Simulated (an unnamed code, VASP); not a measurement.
# CeO2: VASP beside the unnamed code

Wanted: the spread between two codes on one cell, functional and k mesh. The cell is taken from a series of runs on this material, whose earlier steps may have relaxed, scaled, displaced or heated it; both programs get it as it stands.

Main program and level: unnamed code; plane waves, with VASP 6.6.1 beside it; HSE06.

## 1. Set-up

The structure is tetragonal, space group I4/mmm (No. 139). Conventional cell: a = 3.824 Å, b = 3.824 Å, c = 5.461 Å, α = 90.00°, β = 90.00°, γ = 90.00°. Ce has 8 O at 2.35 Å nearest. Nearest to O lie 4 Ce at 2.35 Å. Farther neighbours and most contacts between anions are not listed.

## 2. The unnamed code: single point, HSE06

The unnamed code runs on its PAW soft_1 files.

With cell and atoms fixed, the geometry can't cause a difference; cores, projectors, grids and the points listed under the comparison can.

input.yaml

```yaml
crystal:
  lattice:
    - [0.0, 2.70365, 2.70365]
    - [2.7306865, 0.0, 2.70365]
    - [2.7306865, 2.70365, 0.0]
  atoms:
    - { symbol: Ce, position: [0.0, 0.0, 0.0] }
    - { symbol: O, position: [0.25, 0.25, 0.25] }
    - { symbol: O, position: [0.75, 0.75, 0.75] }
kpoints:
  mp_grid: { grid: [4, 4, 4] }
  band_path:
    path:
      - [0.0, 0.0, 0.0]
      - [0.5, 0.0, 0.5]
      - [0.625, 0.25, 0.625]
      - [0.375, 0.375, 0.75]
      - [0.5, 0.5, 0.5]
      - [0.5, 0.25, 0.75]
      - [0.2625, 0.2625, 0.525]
    npoints: 1
hamiltonian:
  xc: hse06
  pseudopotentials: { kind: paw, paw: { folder: soft_1 } }
scf:
  occupations: { method: fixed }
  n_extra_bands: 5
output:
  eigenvalues: true
  write_density: true
  write_potential: true
  elf: true
  volumetric_format: npy
```

The run is started by

```
dft run input.yaml --threads 3 --pin off --max-ram 92160MiB --backend cuda --events-out ev --progress --plain --runs-dir out --devices 1 --max-vram 13GiB
```

Numbers of over 12 decimals in the logs are rounded to 6 here.

The log of the run:

```text
scf.n_extra_bands = 5 over 12 filled bands (N_el = 24.0): the run solves 17 bands
GPUs: using 1 of 1 available (devices: 1).
Engine: dft, x86_64-unknown-linux-gnu
Pseudopotentials: kind: paw
Pseudopotential: Ce, paw, valence charge 12, recommended cutoff 420 eV (normal), soft_1/Ce.paw
Pseudopotential: O, paw, valence charge 6, recommended cutoff 420 eV (normal), soft_1/O.paw
Functional definition: HSE06
  parameter a = 0.25
  parameter omega = 0.11/bohr
  exchange = pbe_x - a*pbe_x_sr(omega) + a*exact_x_sr(omega)
  correlation = pbe_c
davidson cushion auto → on  (no smearing: the cushion is to keep the highest requested band from converging to the state above it; pin scf.eigensolver.cushion to override)
device memory: the entry about to start is reckoned to put 0.5 GiB on a device that reports 45.1 GiB free (of which the cap on the GPU budget leaves the run 13.0 GiB)
GPU FFT provider: cuFFT
GPU libraries: cuBLAS 13.8.2, cuFFT 12.4.0, cuSOLVER 12.3.4
Crystal: 3 atoms, lattice volume = 39.921 Å³
Basis set: ecut = 420 eV, 757 PW (Γ)
Bands: 17, of which v1, the nominal top of the filled ones, is band 12 counted from 1 (11 counted from 0)
Symmetry: 16 space group operations
Space group: I4/mmm (ITA 139), of the structure as read, at distance tolerance 3.4e-5 Å
k-points: 13 of 64
Non-local potential: Ce, projectors of the file, l = 0: 3, l = 1: 2, l = 2: 2, l = 3: 3
Non-local potential: O, projectors of the file, l = 0: 2, l = 1: 2, l = 2: 1
PAW form: soft (Blöchl's): semilocal exchange-correlation on the pseudo side does not see the compensation charge
PAW frozen core: Ce, regenerated for the run's functional, and the local potential with it (the file was generated under x = pbe(κ = 0.804, μ = 0.219515), c = pbe(β = 0.066725))
PAW frozen core: O, regenerated for the run's functional, and the local potential with it (the file was generated under x = pbe(κ = 0.804, μ = 0.219515), c = pbe(β = 0.066725))
PAW one-centre angular grid: Ce, 590 points (default); XC on 64 Gauss nodes
PAW one-centre angular grid: O, 110 points (default); XC on 96 Gauss nodes
Initial density: superposition of atomic densities (chi_scale 0.1, normalization cell, long waves kept (reshape's long-wave potential 0.00 eV rms))
Initial wavefunctions: pseudopotential atomic-orbital guess
GPU buffer pool allocated for 19683 grid points (all kernels)
GPU transforms: local potential and band sums: pruned to the plane-wave sphere, on 25×25×25
Functional: x = pbe(κ = 0.804, μ = 0.219515), c = pbe(β = 0.066725), warm-up for x = pbe(κ = 0.804, μ = 0.219515) + 0.25 (exact − pbe) at short range (hse, ω = 0.207870 Å⁻¹), c = pbe(β = 0.066725); HSE06 as pw.x's `hse` composes it (authors' and Libxc's form: `xc: wpbeh`)
SCF iter   1: F=—  HF=-7715.855277 eV  |F-HF|=—  |Δ(HF+E_count)|=         —  Δρ=4.70e-2  dr2=6.18e-1  ethr=1.00e-1  ⟨swp⟩=3.0  Hψ=630  notcnv=0
preconditioner: auto → none  [insulator: Δε(μ)=2.009 eV  Ē_g=10.327 eV  n_scr=14 (ndim 8)  ℏωp=27.6 eV  f_vac=0.000]
SCF iter   2: F=—  HF=-7716.012229 eV  |F-HF|=—  |Δ(HF+E_count)|=   1.57e-1  Δρ=2.40e-2  dr2=2.07e-1  ethr=2.57e-3  ⟨swp⟩=4.1  Hψ=697  notcnv=0
SCF iter   3: F=—  HF=-7716.384224 eV  |F-HF|=—  |Δ(HF+E_count)|=   3.72e-1  Δρ=6.74e-2  dr2=2.12e0  ethr=8.63e-4  ⟨swp⟩=4.2  Hψ=793  notcnv=0  recentre
SCF iter   4: F=—  HF=-7716.036283 eV  |F-HF|=—  |Δ(HF+E_count)|=   3.48e-1  Δρ=7.03e-3  dr2=2.47e-2  ethr=8.63e-4  ⟨swp⟩=4.1  Hψ=781  notcnv=0
iter 5 solved again at ethr=3.57e-6 eV; its pass at ethr=1.03e-4 eV (dr2=8.57e-4 eV) is discarded
SCF iter   5: F=—  HF=-7716.035035 eV  |F-HF|=—  |Δ(HF+E_count)|=   1.25e-3  Δρ=1.99e-3  dr2=1.18e-3  ethr=3.57e-6  ⟨swp⟩=4.5  Hψ=1255  notcnv=0
eigensolver tolerance schedule calibrated: the retry pair's looser diagonalisation under-reported the residual by θ = 0.27 (0.19/decade); ethr = c·dr2/N_el runs at the constant in force after the calibration composes with the one it found (an armed cap, an earlier calibration), c = 2.9e-2
SCF iter   6: F=-7716.034958 eV  HF=-7716.035035 eV  |F-HF|=7.70e-5  |Δ(HF+E_count)|=   1.21e-7  Δρ=6.35e-4  dr2=1.07e-4  ethr=1.41e-6  ⟨swp⟩=4.0  Hψ=666  notcnv=0
SCF 1 stopped early in 6 iterations: F = -7716.034958 eV  dr2 = 1.07e-4
  greatest PAW one-centre occupation: 0.982 electrons in one spin orbital (limit 2), on the Ce atom at site 0 (counted from 0), in its partial waves of l = 0
device memory: the entry about to start is reckoned to put 1.2 GiB on a device that reports 44.7 GiB free (of which the cap on the GPU budget leaves the run 13.0 GiB)
GPU FFT provider: cuFFT
GPU libraries: cuBLAS 13.8.2, cuFFT 12.4.0, cuSOLVER 12.3.4
Initial density: handed on by an earlier stage of this run
Initial wavefunctions: those handed on with the density
GPU buffer pool allocated for 19683 grid points (all kernels)
GPU transforms: local potential and band sums: pruned to the plane-wave sphere, on 25×25×25
Functional: x = pbe(κ = 0.804, μ = 0.219515) + 0.25 (exact − pbe) at short range (hse, ω = 0.207870 Å⁻¹), c = pbe(β = 0.066725); HSE06 as pw.x's `hse` composes it (authors' and Libxc's form: `xc: wpbeh`)
Exchange kernel: α = 0.2500, screened, ω = 0.2079 Å⁻¹, Wigner–Seitz truncation, v(0) = 1020.3076 eV·Å³, q-mesh 4×4×4, nearest image of the exchange supercell L = 15.29 Å, pair-density grid 18×18×18, without the augmentation charges, whose exchange is taken in its separable form by FFT convolution over the k-point mesh (sized by the pseudopotential files, 24×24×24 at the most), smooth part of the exact exchange by density-matrix convolution in up to 989.8 MiB of GPU memory as planned if the GPU has room (build and FFT work areas not counted)
Frozen-core exchange: fock
SCF iter   1: F=—  HF=-7719.294309 eV  |F-HF|=—  |Δ(HF+E_count)|=         —  Δρ=5.31e-2  dr2=1.62e0  ethr=4.44e-6  ⟨swp⟩=8.8  Hψ=1375  notcnv=0
preconditioner: auto → none  [insulator: Δε(μ)=5.295 eV  Ē_g=14.279 eV  n_scr=14 (ndim 8)  ℏωp=27.6 eV  f_vac=0.036]
SCF iter   2: F=—  HF=-7718.934704 eV  |F-HF|=—  |Δ(HF+E_count)|=   3.60e-1  Δρ=2.58e-2  dr2=4.73e-1  ethr=4.44e-6  ⟨swp⟩=6.8  Hψ=1093  notcnv=0  defer=1
SCF iter   3: F=—  HF=-7718.857183 eV  |F-HF|=—  |Δ(HF+E_count)|=   7.75e-2  Δρ=4.14e-3  dr2=1.25e-2  ethr=4.44e-6  ⟨swp⟩=5.5  Hψ=1046  notcnv=0
[...]
SCF iter   5: F=—  HF=-7718.901596 eV  |F-HF|=—  |Δ(HF+E_count)|=   2.23e-3  Δρ=1.96e-3  dr2=2.02e-3  ethr=4.44e-6  ⟨swp⟩=4.2  Hψ=829  notcnv=0
SCF iter   6: F=—  HF=-7718.901215 eV  |F-HF|=—  |Δ(HF+E_count)|=   3.81e-4  Δρ=4.51e-4  dr2=1.60e-4  ethr=2.18e-6  ⟨swp⟩=3.9  Hψ=651  notcnv=0
SCF iter   7: F=—  HF=-7718.902068 eV  |F-HF|=—  |Δ(HF+E_count)|=   8.53e-4  Δρ=5.42e-4  dr2=7.15e-5  ethr=1.16e-7  ⟨swp⟩=4.6  Hψ=892  notcnv=0
SCF iter   8: F=—  HF=-7718.902065 eV  |F-HF|=—  |Δ(HF+E_count)|=   2.87e-6  Δρ=3.96e-4  dr2=7.20e-5  ethr=8.41e-8  ⟨swp⟩=4.0  Hψ=787  notcnv=0
SCF iter   9: F=-7718.902048 eV  HF=-7718.902050 eV  |F-HF|=1.89e-6  |Δ(HF+E_count)|=   1.53e-5  Δρ=6.31e-5  dr2=3.06e-6  ethr=8.41e-8  ⟨swp⟩=4.0  Hψ=673  notcnv=0
SCF 2 stopped early in 9 iterations: F = -7718.902048 eV  dr2 = 3.06e-6
  greatest PAW one-centre occupation: 0.984 electrons in one spin orbital (limit 2), on the Ce atom at site 0 (counted from 0), in its partial waves of l = 0
hybrid outer 1: dexx = +5.378e-2 eV, tail = 1.17e-4 eV
GPU FFT provider: cuFFT
GPU libraries: cuBLAS 13.8.2, cuFFT 12.4.0, cuSOLVER 12.3.4
GPU buffer pool allocated for 19683 grid points (all kernels)
GPU transforms: local potential and band sums: pruned to the plane-wave sphere, on 25×25×25
Exchange kernel: α = 0.2500, screened, ω = 0.2079 Å⁻¹, Wigner–Seitz truncation, v(0) = 1020.3076 eV·Å³, q-mesh 4×4×4, nearest image of the exchange supercell L = 15.29 Å, pair-density grid 18×18×18, without the augmentation charges, whose exchange is taken in its separable form by FFT convolution over the k-point mesh (sized by the pseudopotential files, 24×24×24 at the most), smooth part of the exact exchange by density-matrix convolution in up to 989.8 MiB of GPU memory as planned if the GPU has room (build and FFT work areas not counted)
Frozen-core exchange: fock
SCF iter   1: F=—  HF=-7718.901650 eV  |F-HF|=—  |Δ(HF+E_count)|=         —  Δρ=1.60e-4  dr2=7.56e-6  ethr=2.43e-6  ⟨swp⟩=3.0  Hψ=534  notcnv=0
preconditioner: auto → none  [insulator: Δε(μ)=3.539 eV  Ē_g=12.653 eV  n_scr=14 (ndim 8)  ℏωp=27.6 eV  f_vac=0.041]
SCF iter   2: F=—  HF=-7718.901652 eV  |F-HF|=—  |Δ(HF+E_count)|=   2.57e-6  Δρ=6.32e-5  dr2=1.57e-6  ethr=2.80e-8  ⟨swp⟩=4.0  Hψ=830  notcnv=0
SCF iter   3: F=—  HF=-7718.901657 eV  |F-HF|=—  |Δ(HF+E_count)|=   5.19e-6  Δρ=6.53e-5  dr2=1.97e-6  ethr=4.37e-9  ⟨swp⟩=4.5  Hψ=718  notcnv=0
iter 4 solved again at ethr=2.74e-11 eV; its pass at ethr=4.37e-9 eV (dr2=6.58e-9 eV) is discarded
SCF iter   4: F=-7718.901657 eV  HF=-7718.901657 eV  |F-HF|=2.06e-9  |Δ(HF+E_count)|=   4.23e-7  Δρ=3.96e-6  dr2=1.75e-8  ethr=2.74e-11  ⟨swp⟩=4.7  Hψ=1372  notcnv=0
eigensolver tolerance schedule: the retry pair's looser diagonalisation over-reported the residual by 0.84 of it (diagonalisation noise at 0.85 of the residual, at the tolerance the schedule requests for it); recorded, not acted on — ethr = c·dr2/N_el stays at c = 1.0e-1
SCF 3 converged in 4 iterations: F = -7718.901657 eV  dr2 = 1.75e-8
hybrid outer 2: dexx = +6.287e-6 eV, tail = 1.14e-7 eV, Δε = 9.22e-3 eV (about 2.99e-4 eV left of the loop's levels)
the search or the solves at the SCF's close seem to have found levels that the self-consistency loop had missed (the run counts 3). By its estimate they hold under 1e-12 electrons; where the run keeps them, the occupations were computed again with them
device memory: the entry about to start is reckoned to put 0.3 GiB on a device that reports 48.9 GiB free (of which the cap on the GPU budget leaves the run 13.0 GiB)
NSCF: frozen V_eff on 7 k-points
hybrid SCF converged: 2 outer / 13 inner (+6 warm-up), last move |dexx| = 6.29e-6 eV, tail = 1.14e-7 eV
Stability not checked: this state was not tested for a lower state beside it, because the functional holds exact exchange (a hybrid, or Hartree-Fock), whose exchange loop this test does not read (fock_operator; see scf.lower_state_search)
Free energy (F): -7718.901658 eV
Frozen-core exchange: fock
Harris-Foulkes:  -7718.901658 eV  (|F-HF|=2.06e-9)
Internal energy: -7718.901658 eV  (E = F + TS)
E sigma→0 (E₀):  -7718.901658 eV
Fermi energy:    9.885577 eV
--- Per-component energies (eV) ---
  E_band       = -24.350623
  E_kinetic    = 584.768679
  E_local      = -917.600661  (includes V_loc(G=0)·N_el)
  E_nonlocal   = 188.045194
  E_hartree    = 342.648276
  E_xc         = -238.151212
  E_vxc        = -289.171743  (∫ρ·V_xc dr)
  E_exx        = -63.815651  (= α·E_x^exact, valence–valence)
  E_paw        = -5889.702870  (= ΣΔE_a)
  E_vpaw       = -148.057223  (= ΣTr[D̂ρ^β])
  E_aug_tail   = 0.001507  (compensation charges beyond the density's cutoff)
  E_ewald      = -1724.899672
  E_core_change = -0.195248  (= ΣΔE_core)
  E_smearing   = -0.000000  (= −TS)
  E_closure    = -0.000000  (closes the sum)
  Σ components = -7718.901658   (vs F -7718.901658, Δ=0.00e0)
--- Band table (eV; the first three rows and the last of 13) ---
  k-point 0: bands = [... 8 lower, 5.5984, 9.2179, 9.2953, 9.2953, 13.8978, 13.9267, 13.9285, 13.9285, ... 1 higher]
  k-point 1: bands = [... 8 lower, 7.0221, 8.8013, 9.0446, 9.0626, 13.8239, 13.8273, 13.9104, 13.9334, ... 1 higher]
  k-point 2: bands = [... 8 lower, 8.4222, 8.5110, 8.9861, 9.0189, 13.4218, 13.7196, 13.7246, 13.9390, ... 1 higher]
  k-point 12: bands = [... 8 lower, 8.6610, 8.6610, 9.1601, 9.1720, 13.5303, 13.7076, 13.7076, 13.9776, ... 1 higher]
```

Wall time 11 s (1 × NVIDIA H100 80GB HBM3 (shared by up to 6 runs) with 3 threads of AMD EPYC 7R13 (Zen 3), shared host); peak memory 1.1 GiB.

In the SCF lines HF is the Harris–Foulkes energy and dr2 the Hartree energy of the density residual, in eV; the loop may stop once dr2 is under the threshold and the program's other checks hold. Hψ counts applications of the Hamiltonian.

[end of part 1 of 2]

[Lines on the potential files, build, host, timing and source positions are cut from VASP's logs without a mark.]

[Logs are printed without paths, hosts, clocks, repeated set-up lines and the standing remarks that a program may print on its own settings, such as how far it seeks lower states.]

[Hosts, paths, dates, database ids (printed as entryN), source tags and the programs' standing remarks are cut or masked in the printed files.]

[VASP runs that did not converge can be left out without a line of their own.]
